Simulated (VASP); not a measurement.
# Driving VASP from ASE on Hf

Do ASE scripts that read Hf from different structure formats give one answer, and do several routes find one equilibrium volume? All runs use PBE. Left out of this account: 1 further run (self-consistent run: a reference on another mesh). This is not the structure that Hf takes at ambient conditions. The start is a cell from a database of measured crystal structures.

Calculated with VASP 6.6.1; PBE; plane waves and PAW (Hf_pv).

**1. Set-up**

It takes space group Im-3m (No. 229, cubic). The conventional cell has a = 3.610 Å, b = 3.610 Å, c = 3.610 Å, α = 90.00°, β = 90.00°, γ = 90.00°. Nearest to Hf lie 8 Hf at 3.13 Å.

As a file:

```cif
data_structure
_symmetry_space_group_name_H-M 'P 1'
_symmetry_Int_Tables_number 1
_cell_length_a 3.1264
_cell_length_b 3.1264
_cell_length_c 3.1264
_cell_angle_alpha 109.471
_cell_angle_beta 109.471
_cell_angle_gamma 109.471
_cell_volume 23.52
loop_
_atom_site_label
_atom_site_type_symbol
_atom_site_fract_x
_atom_site_fract_y
_atom_site_fract_z
_atom_site_occupancy
Hf1 Hf 0.00000 0.00000 0.00000 1
```

**2. A single point (PBE, through ASE)**

A single point through ASE, with the structure read from a POSCAR.

run.py reads:

```python
import numpy as np
from ase.calculators.vasp import Vasp
from ase.io import read
from ase.dft.bandgap import bandgap

atoms = read('structure.vasp')

calc = Vasp(
    xc='pbe',
    pp='PBE',
    prec='Accurate',
    encut=400,
    ediff=1e-06,
    nelm=100,
    ismear=-1,
    sigma=0.05,
    lreal=False,
    algo='Normal',
    nbands=11,
    lasph=True,
    lorbit=11,
    lwave=False,
    lcharg=False,
    kpar=2,
    isif=2,
    pp_version='64',
    setups={'Hf': '_pv'},
    kpts=(15, 15, 15),
    gamma=True,
    txt='vasp.out',
)
atoms.calc = calc

print("energy (eV):", round(atoms.get_potential_energy(), 6))
print("Fermi level (eV):", round(calc.get_fermi_level(), 4))
print("forces (eV/A):")
print(np.round(atoms.get_forces(), 4))
print("stress (GPa, Voigt, tension positive):", np.round(atoms.get_stress() * 160.21766, 3))
gap, p1, p2 = bandgap(calc, direct=False)
print("gap on the mesh (eV):", round(gap, 4))
```

structure.vasp reads:

```
Hf
1.0
   -1.8050000000      1.8050000000      1.8050000000
    1.8050000000     -1.8050000000      1.8050000000
    1.8050000000      1.8050000000     -1.8050000000
Hf
1
Direct
    0.0000000000      0.0000000000      0.0000000000
```

The projector-augmented-wave data sets are Hf_pv (PBE family, release 64).

Started as:

```sh
> export ASE_VASP_COMMAND="mpirun -np 2 vasp_std"
> python run.py
```

The program printed:

```text
energy (eV): -9.719515
Fermi level (eV): 4.2557
forces (eV/A):
[[ 0. -0.  0.]]
stress (GPa, Voigt, tension positive): [ 5.317  5.317  5.317 -0.    -0.    -0.   ]
gap on the mesh (eV): 0.0
```

Elapsed: 4.6 s, on 2 MPI ranks of Intel Xeon 6975P-C (Granite Rapids), shared host; peak memory 0.25 GiB; 7.5 s of CPU time.

Lines that name or quote the potential files are left out of all logs, and their timing lines are given in words.

ASE turned this into the INCAR:

```
ENCUT = 400.000000
SIGMA = 0.050000
EDIFF = 1.00e-06
ALGO = Normal
GGA = PE
PREC = Accurate
ISIF = 2
ISMEAR = -1
KPAR = 2
LORBIT = 11
NBANDS = 11
NELM = 100
LASPH = .TRUE.
LCHARG = .FALSE.
LWAVE = .FALSE.
LREAL = .FALSE.
```

ASE turned this into the KPOINTS:

```
KPOINTS created by Atomic Simulation Environment
0
Gamma
15 15 15
0 0 0
```

vasp.out:

```text
[banner, memory and clock lines left out]
running    2 mpi-ranks, on    1 nodes
 distrk:  each k-point on    1 cores,    2 groups
 distr:  one band on    1 cores,    1 groups

 POSCAR found type information on POSCAR Hf
 POSCAR found :  1 types and       1 ions
 LDA part: xc-table for (Slater+PW92), standard interpolation
 POSCAR, INCAR and KPOINTS ok, starting setup
 FFT: planning ... GRIDC
 FFT: planning ... GRID_SOFT
 FFT: planning ... GRID
 WAVECAR not read
 entering main loop
       N       E                     dE             d eps       ncg     rms          rms(c)
DAV:   1     0.103857816758E+02    0.10386E+02   -0.50087E+03  2664   0.681E+02
DAV:   2    -0.970616612497E+01   -0.20092E+02   -0.19445E+02  3187   0.136E+02
DAV:   3    -0.101049449079E+02   -0.39878E+00   -0.39661E+00  3271   0.139E+01
DAV:   4    -0.101066906392E+02   -0.17457E-02   -0.17455E-02  2990   0.113E+00
DAV:   5    -0.101067020113E+02   -0.11372E-04   -0.11371E-04  3311   0.788E-02    0.441E+01
DAV:   6    -0.982144659524E+01    0.28526E+00   -0.24935E-01  2898   0.363E+00    0.253E+01
DAV:   7    -0.973201315796E+01    0.89433E-01   -0.32903E-01  2991   0.403E+00    0.111E+00
DAV:   8    -0.972816325610E+01    0.38499E-02   -0.22278E-02  2907   0.105E+00    0.959E-02
DAV:   9    -0.972816673825E+01   -0.34822E-05   -0.27477E-04  3459   0.150E-01    0.540E-02
DAV:  10    -0.972817228599E+01   -0.55477E-05   -0.22482E-05  3077   0.367E-02    0.319E-02
DAV:  11    -0.972817222361E+01    0.62384E-07   -0.28452E-06  3129   0.125E-02
   1 F= -.97281722E+01 E0= -.97195150E+01  d E =-.173144E-01
```

OUTCAR, selected parts (step 2):

```text
ion  position               nearest neighbor table
   1  0.000  0.000  0.000-

  LATTYP: Found a body centered cubic cell.
 ALAT       =     3.6100000000

 Subroutine GETGRP returns: Found 48 space group operations
 (whereof 48 operations were pure point group operations)

The static configuration has the point symmetry O_h .

 Found    120 irreducible k-points:

   k-points           NKPTS =    120   k-points in BZ     NKDIM =    120   number of bands    NBANDS=     11

   dimension x,y,z NGX =    20 NGY =   20 NGZ =   20
   dimension x,y,z NGXF=    40 NGYF=   40 NGZF=   40

   ENCUT  =  400.0 eV  29.40 Ry    5.42 a.u.   5.10  5.10  5.10*2*pi/ulx,y,z

   NELECT =      10.0000    total number of electrons

 k-points in reciprocal lattice and weights: KPOINTS created by Atomic Simulation Env
   0.00000000  0.00000000  0.00000000       0.000
   0.06666667  0.00000000  0.00000000       0.004
   0.13333333  0.00000000  0.00000000       0.004
   0.20000000  0.00000000  0.00000000       0.004
   0.26666667  0.00000000  0.00000000       0.004
   0.33333333  0.00000000  0.00000000       0.004
   0.40000000  0.00000000  0.00000000       0.004
   0.46666667  0.00000000  0.00000000       0.004
   0.06666667  0.06666667  0.00000000       0.007
[...]
-0.46666667 -0.46666667  0.40000000       0.002
  -0.46666667  0.46666667  0.46666667       0.002

 average (electrostatic) potential at core
       1 -37.8740

 E-fermi :   4.2557

 k-point     1 :       0.0000    0.0000    0.0000
  band No.  band energies     occupation
      1     -25.7858      2.00000
      2     -25.7858      2.00000
      3     -25.7858      2.00000
      4      -2.6287      2.00000
      5       5.7302      0.00000
      6       5.7302      0.00000
      7       5.7302      0.00000
      8       8.3674      0.00000
      9       8.3674      0.00000
    ...

 k-point     2 :       0.0667    0.0000    0.0000
  band No.  band energies     occupation
      1     -25.8175      2.00000
      2     -25.7958      2.00000
      3     -25.7859      2.00000
      4      -2.4735      2.00000
      5       5.6217      0.00000
      6       5.6882      0.00000
      7       5.8821      0.00000
      8       8.1947      0.00000
      9       8.3663      0.00000
    ...

 k-point     3 :       0.1333    0.0000    0.0000
  band No.  band energies     occupation
      1     -25.9060      2.00000
      2     -25.8240      2.00000
      3     -25.7862      2.00000
      4      -2.0249      2.00000
      5       5.3338      0.00000
      6       5.5040      0.00000
      7       6.3316      0.00000
      8       7.8946      0.00000
      9       8.3764      0.00000
    ...

  Total       -0.7807055     -0.7807055     -0.7807055     -0.0000000     -0.0000000      0.0000000
  in kB      -53.1748405    -53.1748405    -53.1748405     -0.0000000     -0.0000000      0.0000000
  external PRESSURE =     -53.1748405 kB  Pullay stress =       0.0000000 kB

  energy-cutoff  :      400.00
  volume of cell :       23.52
      direct lattice vectors                 reciprocal lattice vectors
    -1.805000000  1.805000000  1.805000000     0.000000000  0.277008310  0.277008310
     1.805000000 -1.805000000  1.805000000     0.277008310  0.000000000  0.277008310
     1.805000000  1.805000000 -1.805000000     0.277008310  0.277008310  0.000000000

 POSITION                                       TOTAL-FORCE (eV/Angst)
 -----------------------------------------------------------------------------------
      0.00000      0.00000      0.00000         0.000000     -0.000000      0.000000
 -----------------------------------------------------------------------------------
    total drift:                                0.000000      0.000000      0.000000

  FREE ENERGIE OF THE ION-ELECTRON SYSTEM (eV)
  ---------------------------------------------------
  free  energy   TOTEN  =        -9.7281722236 eV

  energy  without entropy=       -9.7108578183  energy(sigma->0) =       -9.71951502

 total charge
# of ion       s       p       d       tot
------------------------------------------
    1        0.373   6.345   1.523   8.240

[... 3 further parts left out ...]
```

Harder data sets than Hf_pv exist (the GW ones), and pressures, volumes and forces can shift noticeably with them. At this level the cell is under a tension of 5.3 GPa, so at these settings it is away from equilibrium.

This step gave:

```yaml
scf_cycles: 11
electrons: 10
bands: 11
irreducible_k_points: 120
symmetry_operations: 48
free_energy_toten: -9.728 eV
energy_at_zero_smearing: -9.720 eV
fermi_energy: 4.256 eV
pressure: -5.317 GPa
metallic: yes
```

The pressure is -5.32 GPa and the largest force 0.000 eV/Å, so the cell is not at a minimum at these settings.

**3. Total energy, forces and stress (PBE, through ASE)**

System of this step: Hf. Symmetry: Im-3m, No. 229, cubic system. Conventional cell: a = 3.610 Å, b = 3.610 Å, c = 3.610 Å, α = 90.00°, β = 90.00°, γ = 90.00°. Nearest to Hf lie 8 Hf at 3.13 Å.

The single point through ASE, with the structure read from a CIF with its space group. The file expands to the conventional cell of 2 atoms, on a 6×6×6 mesh.

run.py, as its differences from that of step 2:

```diff
@@ -5,3 +5,3 @@
 
-atoms = read('structure.vasp')
+atoms = read('Hf.cif')
 
@@ -18,3 +18,3 @@
     algo='Normal',
-    nbands=11,
+    nbands=16,
     lasph=True,
@@ -27,3 +27,3 @@
     setups={'Hf': '_pv'},
-    kpts=(15, 15, 15),
+    kpts=(6, 6, 6),
     gamma=True,
```

Hf.cif reads:

```cif
data_Hf
_cell_length_a 3.61000000
_cell_length_b 3.61000000
_cell_length_c 3.61000000
_cell_angle_alpha 90.00000000
_cell_angle_beta 90.00000000
_cell_angle_gamma 90.00000000
_space_group_name_H-M_alt 'Im-3m'
_space_group_name_Hall '-I 4 2 3'
_space_group_IT_number 229
loop_
_space_group_symop_operation_xyz
'x,y,z'
'-x,-y,-z'
'-y,x,z'
'y,-x,-z'
'-x,-y,z'
'x,y,-z'
'y,-x,z'
'-y,x,-z'
'x,-y,-z'
'-x,y,z'
'-y,-x,-z'
'y,x,z'
'-x,y,-z'
'x,-y,z'
'y,x,-z'
'-y,-x,z'
'z,x,y'
'-z,-x,-y'
'z,-y,x'
'-z,y,-x'
'z,-x,-y'
'-z,x,y'
'z,y,-x'
'-z,-y,x'
'-z,x,-y'
'z,-x,y'
'-z,-y,-x'
'z,y,x'
'-z,-x,y'
'z,x,-y'
'-z,y,x'
'z,-y,-x'
'y,z,x'
'-y,-z,-x'
'x,z,-y'
'-x,-z,y'
'-y,z,-x'
'y,-z,x'
'-x,z,y'
'x,-z,-y'
'-y,-z,x'
'y,z,-x'
'-x,-z,-y'
'x,z,y'
'y,-z,-x'
'-y,z,x'
'x,-z,y'
'-x,z,-y'
'x+1/2,y+1/2,z+1/2'
'-x+1/2,-y+1/2,-z+1/2'
'-y+1/2,x+1/2,z+1/2'
'y+1/2,-x+1/2,-z+1/2'
'-x+1/2,-y+1/2,z+1/2'
'x+1/2,y+1/2,-z+1/2'
'y+1/2,-x+1/2,z+1/2'
'-y+1/2,x+1/2,-z+1/2'
'x+1/2,-y+1/2,-z+1/2'
'-x+1/2,y+1/2,z+1/2'
'-y+1/2,-x+1/2,-z+1/2'
'y+1/2,x+1/2,z+1/2'
'-x+1/2,y+1/2,-z+1/2'
'x+1/2,-y+1/2,z+1/2'
'y+1/2,x+1/2,-z+1/2'
'-y+1/2,-x+1/2,z+1/2'
'z+1/2,x+1/2,y+1/2'
'-z+1/2,-x+1/2,-y+1/2'
'z+1/2,-y+1/2,x+1/2'
'-z+1/2,y+1/2,-x+1/2'
'z+1/2,-x+1/2,-y+1/2'
'-z+1/2,x+1/2,y+1/2'
'z+1/2,y+1/2,-x+1/2'
'-z+1/2,-y+1/2,x+1/2'
'-z+1/2,x+1/2,-y+1/2'
'z+1/2,-x+1/2,y+1/2'
'-z+1/2,-y+1/2,-x+1/2'
'z+1/2,y+1/2,x+1/2'
'-z+1/2,-x+1/2,y+1/2'
'z+1/2,x+1/2,-y+1/2'
'-z+1/2,y+1/2,x+1/2'
'z+1/2,-y+1/2,-x+1/2'
'y+1/2,z+1/2,x+1/2'
'-y+1/2,-z+1/2,-x+1/2'
'x+1/2,z+1/2,-y+1/2'
'-x+1/2,-z+1/2,y+1/2'
'-y+1/2,z+1/2,-x+1/2'
'y+1/2,-z+1/2,x+1/2'
'-x+1/2,z+1/2,y+1/2'
'x+1/2,-z+1/2,-y+1/2'
'-y+1/2,-z+1/2,x+1/2'
'y+1/2,z+1/2,-x+1/2'
'-x+1/2,-z+1/2,-y+1/2'
'x+1/2,z+1/2,y+1/2'
'y+1/2,-z+1/2,-x+1/2'
'-y+1/2,z+1/2,x+1/2'
'x+1/2,-z+1/2,y+1/2'
'-x+1/2,z+1/2,-y+1/2'
loop_
_atom_site_label
_atom_site_type_symbol
_atom_site_symmetry_multiplicity
_atom_site_Wyckoff_symbol
_atom_site_fract_x
_atom_site_fract_y
_atom_site_fract_z
_atom_site_occupancy
Hf1 Hf 2 a 0.0000000000 0.0000000000 0.0000000000 1
```

The program printed:

```text
energy (eV): -19.432781
Fermi level (eV): 4.2123
forces (eV/A):
[[-0.  0.  0.]
 [ 0. -0. -0.]]
stress (GPa, Voigt, tension positive): [ 5.492  5.492  5.492 -0.    -0.    -0.   ]
gap on the mesh (eV): 0.0
```

Wall time 3.2 s (2 MPI ranks); peak memory 0.24 GiB.

The INCAR that ASE wrote:

```
ENCUT = 400.000000
SIGMA = 0.050000
EDIFF = 1.00e-06
ALGO = Normal
GGA = PE
PREC = Accurate
ISIF = 2
ISMEAR = -1
KPAR = 2
LORBIT = 11
NBANDS = 16
NELM = 100
LASPH = .TRUE.
LCHARG = .FALSE.
LWAVE = .FALSE.
LREAL = .FALSE.
```

The KPOINTS that ASE wrote:

```
KPOINTS created by Atomic Simulation Environment
0
Gamma
6 6 6
0 0 0
```

vasp.out:

```text
[banner, memory and clock lines left out]
running    2 mpi-ranks, on    1 nodes
 distrk:  each k-point on    1 cores,    2 groups
 distr:  one band on    1 cores,    1 groups

 POSCAR found type information on POSCAR Hf
 POSCAR found :  1 types and       2 ions
 LDA part: xc-table for (Slater+PW92), standard interpolation
 POSCAR, INCAR and KPOINTS ok, starting setup
 FFT: planning ... GRIDC
 FFT: planning ... GRID_SOFT
 FFT: planning ... GRID
 WAVECAR not read
 entering main loop
       N       E                     dE             d eps       ncg     rms          rms(c)
DAV:   1     0.403802820241E+02    0.40380E+02   -0.97618E+03   648   0.956E+02
DAV:   2    -0.187191807867E+02   -0.59099E+02   -0.57387E+02   856   0.219E+02
DAV:   3    -0.201907002444E+02   -0.14715E+01   -0.14661E+01   872   0.246E+01
DAV:   4    -0.202029400554E+02   -0.12240E-01   -0.12237E-01   768   0.276E+00
DAV:   5    -0.202031304241E+02   -0.19037E-03   -0.19024E-03   864   0.275E-01    0.616E+01
DAV:   6    -0.196335276705E+02    0.56960E+00   -0.59379E-01   688   0.499E+00    0.353E+01
DAV:   7    -0.194585710997E+02    0.17496E+00   -0.83149E-01   704   0.569E+00    0.164E+00
DAV:   8    -0.194493942848E+02    0.91768E-02   -0.52700E-02   712   0.152E+00    0.128E-01
DAV:   9    -0.194494185561E+02   -0.24271E-04   -0.94652E-04   856   0.229E-01    0.160E-01
DAV:  10    -0.194494241354E+02   -0.55793E-05   -0.10036E-04   728   0.691E-02    0.299E-01
DAV:  11    -0.194494205770E+02    0.35584E-05   -0.27865E-05   720   0.358E-02    0.443E-03
DAV:  12    -0.194494208684E+02   -0.29137E-06   -0.84117E-07   520   0.710E-03
   1 F= -.19449421E+02 E0= -.19432781E+02  d E =-.332789E-01
```

Parts of OUTCAR (step 3):

```text
  LATTYP: Found a simple cubic cell.
 ALAT       =     3.6100000000

The static configuration has the point symmetry O_h .

 Found     20 irreducible k-points:

   k-points           NKPTS =     20   k-points in BZ     NKDIM =     20   number of bands    NBANDS=     16

   dimension x,y,z NGX =    24 NGY =   24 NGZ =   24
   dimension x,y,z NGXF=    48 NGYF=   48 NGZF=   48

   ENCUT  =  400.0 eV  29.40 Ry    5.42 a.u.   5.89  5.89  5.89*2*pi/ulx,y,z

   NELECT =      20.0000    total number of electrons

 E-fermi :   4.2123

 k-point     1 :       0.0000    0.0000    0.0000
  band No.  band energies     occupation
    ...
      5     -25.7801      2.00000
      6     -25.7801      2.00000
      7      -2.6285      2.00000
      8       1.8821      2.00000
      9       1.8821      2.00000
     10       5.7330      0.00000
     11       5.7330      0.00000
     12       5.7330      0.00000
     13       8.3700      0.00000
     14       8.3700      0.00000
    ...

 k-point     2 :       0.1667    0.0000    0.0000
  band No.  band energies     occupation
    ...
      5     -25.8113      2.00000
      6     -25.8113      2.00000
      7      -2.1497      2.00000
      8       2.1358      2.00000
      9       2.1563      2.00000
     10       5.6446      0.00000
     11       5.6446      0.00000
     12       5.9702      0.00000
     13       7.5642      0.00000
     14       8.5743      0.00000
    ...

  Total       -1.6126966     -1.6126966     -1.6126966      0.0000000      0.0000000      0.0000000
  in kB      -54.9214073    -54.9214073    -54.9214073      0.0000000      0.0000000      0.0000000
  external PRESSURE =     -54.9214073 kB  Pullay stress =       0.0000000 kB

  energy-cutoff  :      400.00
  volume of cell :       47.05
      direct lattice vectors                 reciprocal lattice vectors
     3.610000000  0.000000000  0.000000000     0.277008310  0.000000000  0.000000000
     0.000000000  3.610000000  0.000000000     0.000000000  0.277008310  0.000000000
     0.000000000  0.000000000  3.610000000     0.000000000  0.000000000  0.277008310

 POSITION                                       TOTAL-FORCE (eV/Angst)
 -----------------------------------------------------------------------------------
      0.00000      0.00000      0.00000        -0.000000      0.000000      0.000000
      1.80500      1.80500      1.80500         0.000000     -0.000000     -0.000000
 -----------------------------------------------------------------------------------
    total drift:                                0.000000      0.000000     -0.000000

  FREE ENERGIE OF THE ION-ELECTRON SYSTEM (eV)
  ---------------------------------------------------
  free  energy   TOTEN  =       -19.4494208684 eV

  energy  without entropy=      -19.4161419987  energy(sigma->0) =      -19.43278143

 total charge
# of ion       s       p       d       tot
------------------------------------------
    1        0.372   6.341   1.527   8.240
    2        0.372   6.341   1.527   8.240
--------------------------------------------------
tot          0.744  12.682   3.053  16.480

[... 1 part as in an earlier step ...]

[... 7 further parts left out ...]
```

The k-mesh is coarse for a metal. At this level the cell is under a tension of 5.5 GPa, so at these settings it is away from equilibrium.

Numbers from this step:

```yaml
scf_cycles: 12
electrons: 20
bands: 16
irreducible_k_points: 20
free_energy_toten: -19.45 eV
energy_at_zero_smearing: -19.43 eV
fermi_energy: 4.212 eV
pressure: -5.492 GPa
```

The energy lies +3.12 meV an atom from the first script, since this cell and mesh sample the zone at other points.

[end of part 1 of 3]

[Lines on the potential files, build, host, timing and source positions are cut from VASP's logs without a mark.]

[Logs are printed without paths, hosts, clocks, repeated set-up lines and the standing remarks that a program may print on its own settings, such as how far it seeks lower states.]

[Hosts, paths, dates, database ids (printed as entryN), source tags and the programs' standing remarks are cut or masked in the printed files.]

[A measured line is paired with the nearest computed mode of its activity, which favours agreement.]

[In band tables of VASP the shares of atoms and orbitals are scaled to a sum of 1 inside the atoms' spheres.]
